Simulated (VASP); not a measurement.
# BaZn (P4/mmm) in VASP: single point with PBEsol

Aim: the single point of BaZn with PBEsol.

Everything below comes from runs of VASP 6.6.1. Logs are shortened: lines on timing, memory, paths and dates and some standing lists are left out, and cuts for length are marked.

## Step 1: The cell of the first run

Symmetry: P4/mmm, No. 123, tetragonal system. The conventional cell has a = 4.163 Å, b = 4.163 Å, c = 3.915 Å, α = 90.00°, β = 90.00°, γ = 90.00°. Within 4.6 Å of Ba (site symmetry 4/mmm) lie 8 Zn at 3.53 Å and 6 Ba at 3.92 to 4.16 Å. Within 4.6 Å of Zn (site symmetry 4/mmm) lie 8 Ba at 3.53 Å and 6 Zn at 3.92 to 4.16 Å.

## Step 2: Single point, PBEsol, non-collinear spin, zero start, spin-orbit coupling

The input, INCAR:

```
SYSTEM = BaZn
PREC = Accurate ; ENCUT = 520
EDIFF = 1E-6 ; ISMEAR = -1
SIGMA = 0.05 ; LREAL = .False.
LASPH = .True. ; NELM = 150
ALGO = Normal ; ISIF = 2
LWAVE = .False. ; LCHARG = .False.
LNONCOLLINEAR = .True. ; MAGMOM = 0 0 0 0 0 0
LORBIT = 11 ; LSORBIT = .True.
GGA_COMPAT = .False. ; LORBMOM = .True.
GGA = PS ; NBANDS = 34
```

The input, KPOINTS:

```
regular mesh
0
Gamma
  5 5 6
  0 0 0
```

The input, POSCAR:

```
BaZn
1.0
    4.1626152500      0.0000000000      0.0000000000
    0.0000000000      4.1626152500      0.0000000000
    0.0000000000      0.0000000000      3.9153728100
Ba Zn
1 1
Direct
    0.0000000000      0.0000000000      0.0000000000
    0.5000000000      0.5000000000      0.5000000000
```

Potentials or basis: VASP PAW PBE potentials, release 64 (Ba_sv, Zn).

Launch:

```console
> cat potpaw_PBE.64/Ba_sv/POTCAR potpaw_PBE.64/Zn/POTCAR > POTCAR
> mpirun -np 1 vasp_ncl > vasp.out
```

OUTCAR:

```text
SYSTEM = BaZn
   PREC = Accurate
   ENCUT = 520
   EDIFF = 1E-6
   ISMEAR = -1
   LREAL = .False.
   LASPH = .True.
   NELM = 150
   ISIF = 2
   LNONCOLLINEAR = .True.
   LORBIT = 11
   LSORBIT = .True.
   GGA = PS

 ion  position               nearest neighbor table
   1  0.000  0.000  0.000-   2 3.53   2 3.53   2 3.53   2 3.53   2 3.53   2 3.53   2 3.53   2 3.53

   2  0.500  0.500  0.500-   1 3.53   1 3.53   1 3.53   1 3.53   1 3.53   1 3.53   1 3.53   1 3.53

  LATTYP: Found a simple tetragonal cell.
 ALAT       =     4.1626152500
 C/A-ratio  =     0.9406040614

  Lattice vectors:

 A1 = (   4.1626152500,   0.0000000000,   0.0000000000)
 A2 = (   0.0000000000,   4.1626152500,   0.0000000000)
 A3 = (   0.0000000000,   0.0000000000,   3.9153728100)

Analysis of symmetry for initial positions (statically):
=====================================================================
 Subroutine PRICEL returns:
 Original cell was already a primitive cell.

 Routine SETGRP: Setting up the symmetry group for a
 simple tetragonal supercell.

 Subroutine GETGRP returns: Found 16 space group operations
 (whereof 16 operations were pure point group operations)
 out of a pool of 16 trial point group operations.

The static configuration has the point symmetry D_4h.

Analysis of symmetry for dynamics (positions and initial velocities):
=====================================================================
 Subroutine PRICEL returns:
 Original cell was already a primitive cell.

 Routine SETGRP: Setting up the symmetry group for a
 simple tetragonal supercell.

 Subroutine GETGRP returns: Found 16 space group operations
 (whereof 16 operations were pure point group operations)
 out of a pool of 16 trial point group operations.

The dynamic configuration has the point symmetry D_4h.

Analysis of structural, dynamic, and magnetic symmetry:
=====================================================================
 Subroutine PRICEL returns:
 Original cell was already a primitive cell.

 Routine SETGRP: Setting up the symmetry group for a
 simple tetragonal supercell.

 Subroutine GETGRP returns: Found 16 space group operations
 (whereof 16 operations were pure point group operations)
 out of a pool of 16 trial point group operations.

The overall configuration has the point symmetry D_4h.

 Subroutine INISYM returns: Found 16 space group operations
 (whereof 16 operations are pure point group operations),
 and found     1 'primitive' translations

----------------------------------------------------------------------------------------

                                     Primitive cell
[... 1062 lines left out ...]
    total drift:                                0.000000     -0.000000     -0.000000

  FREE ENERGIE OF THE ION-ELECTRON SYSTEM (eV)
  ---------------------------------------------------
  free  energy   TOTEN  =        -4.1289841560 eV

  energy  without entropy=       -4.1116591978  energy(sigma->0) =       -4.12032168

 orbital moment (x)

 # of ion     p       d       tot
 ----------------------------------------
  1        -0.000   0.000   0.000
  2         0.000  -0.000   0.000
 ----------------------------------------
            0.000   0.000   0.000

 orbital moment (y)

 # of ion     p       d       tot
 ----------------------------------------
  1        -0.000  -0.000  -0.000
  2         0.000   0.000   0.000
 ----------------------------------------
            0.000  -0.000  -0.000

 orbital moment (z)

 # of ion     p       d       tot
 ----------------------------------------
  1         0.000   0.000   0.000
  2         0.000   0.000   0.000
 ----------------------------------------
            0.000   0.000   0.000

 Spin-Orbit-Coupling matrix elements

 Ion:    1  E_soc:     -0.4042162
 l=   1
     0.0000000    -0.0669035    -0.0676743
    -0.0669035     0.0000000    -0.0669035
    -0.0676743    -0.0669035     0.0000000
 l=   2
     0.0000000    -0.0000407     0.0000000    -0.0000407    -0.0001663
    -0.0000407     0.0000000    -0.0001080    -0.0000764    -0.0000432
     0.0000000    -0.0001080     0.0000000    -0.0001080     0.0000000
    -0.0000407    -0.0000764    -0.0001080     0.0000000    -0.0000432
    -0.0001663    -0.0000432     0.0000000    -0.0000432     0.0000000
 l=   3
     0.0000000     0.0000000     0.0000000     0.0000000     0.0000000     0.0000000     0.0000000
     0.0000000     0.0000000     0.0000000     0.0000000     0.0000000     0.0000000     0.0000000
     0.0000000     0.0000000     0.0000000     0.0000000     0.0000000     0.0000000     0.0000000
     0.0000000     0.0000000     0.0000000     0.0000000     0.0000000     0.0000000     0.0000000
     0.0000000     0.0000000     0.0000000     0.0000000     0.0000000     0.0000000     0.0000000
     0.0000000     0.0000000     0.0000000     0.0000000     0.0000000     0.0000000     0.0000000
     0.0000000     0.0000000     0.0000000     0.0000000     0.0000000     0.0000000     0.0000000

 Ion:    2  E_soc:     -0.0071674
 l=   1
     0.0000000    -0.0002271     0.0000039
    -0.0002271     0.0000000    -0.0002271
     0.0000039    -0.0002271     0.0000000
 l=   2
     0.0000000    -0.0002159     0.0000000    -0.0002159    -0.0008409
    -0.0002159     0.0000000    -0.0006169    -0.0002143    -0.0002063
     0.0000000    -0.0006169     0.0000000    -0.0006169     0.0000000
    -0.0002159    -0.0002143    -0.0006169     0.0000000    -0.0002063
    -0.0008409    -0.0002063     0.0000000    -0.0002063     0.0000000
 l=   3
     0.0000000     0.0000000     0.0000000     0.0000000     0.0000000     0.0000000     0.0000000
     0.0000000     0.0000000     0.0000000     0.0000000     0.0000000     0.0000000     0.0000000
     0.0000000     0.0000000     0.0000000     0.0000000     0.0000000     0.0000000     0.0000000
     0.0000000     0.0000000     0.0000000     0.0000000     0.0000000     0.0000000     0.0000000
     0.0000000     0.0000000     0.0000000     0.0000000     0.0000000     0.0000000     0.0000000
     0.0000000     0.0000000     0.0000000     0.0000000     0.0000000     0.0000000     0.0000000
     0.0000000     0.0000000     0.0000000     0.0000000     0.0000000     0.0000000     0.0000000

 total charge

# of ion       s       p       d       tot
------------------------------------------
    1        2.045   5.542   0.348   7.935
    2        0.723   0.247   9.701  10.671
--------------------------------------------------
tot          2.768   5.788  10.050  18.606

 magnetization (x)

# of ion       s       p       d       tot
------------------------------------------
    1        0.000   0.000   0.000   0.000
    2        0.000   0.000   0.000   0.000
--------------------------------------------------
tot          0.000   0.000   0.000   0.000

 magnetization (y)

# of ion       s       p       d       tot
------------------------------------------
    1       -0.000   0.000   0.000  -0.000
    2        0.000   0.000  -0.000  -0.000
--------------------------------------------------
tot         -0.000   0.000  -0.000  -0.000

 magnetization (z)

# of ion       s       p       d       tot
------------------------------------------
    1        0.000   0.000   0.000   0.000
    2       -0.000   0.000   0.000   0.000
--------------------------------------------------
tot         -0.000   0.000   0.000   0.000
```

stdout:

```text
POSCAR found type information on POSCAR BaZn
 POSCAR found :  2 types and       2 ions
 scaLAPACK will be used
 -----------------------------------------------------------------------------
|                                                                             |
|                                                                             |
|     You enforced a specific xc type in the INCAR file but a different       |
|     I HOPE YOU KNOW WHAT YOU ARE DOING!                                     |
|                                                                             |
 -----------------------------------------------------------------------------

 LDA part: xc-table for (Slater+PW92), standard interpolation
 POSCAR, INCAR and KPOINTS ok, starting setup
 FFT: planning ... GRIDC
 FFT: planning ... GRID_SOFT
 FFT: planning ... GRID
 WAVECAR not read
 entering main loop
```

It took 51 s on 1 thread of Intel Xeon Platinum 8488C (Sapphire Rapids), shared host; peak memory 0.33 GiB.

Results:

```
Free energy                                           : -4.1290 eV
Pressure                                              : -1.0 GPa
Net moment                                            : 0.00 μB per cell
Valence electrons inside the program's atomic spheres : Ba 7.93; Zn 10.67
```

Stress tensor (GPa, compression positive):
```
-1.86  0.00  0.00
 0.00 -1.86  0.00
 0.00  0.00  0.64
```

Moments on the atoms (μB; x, y, z):
```
Ba  0.00 0.00 0.00
Zn  0.00 0.00 0.00
```

Caveat: the PAW data sets were made with another functional, which shifts forces and pressure a little.
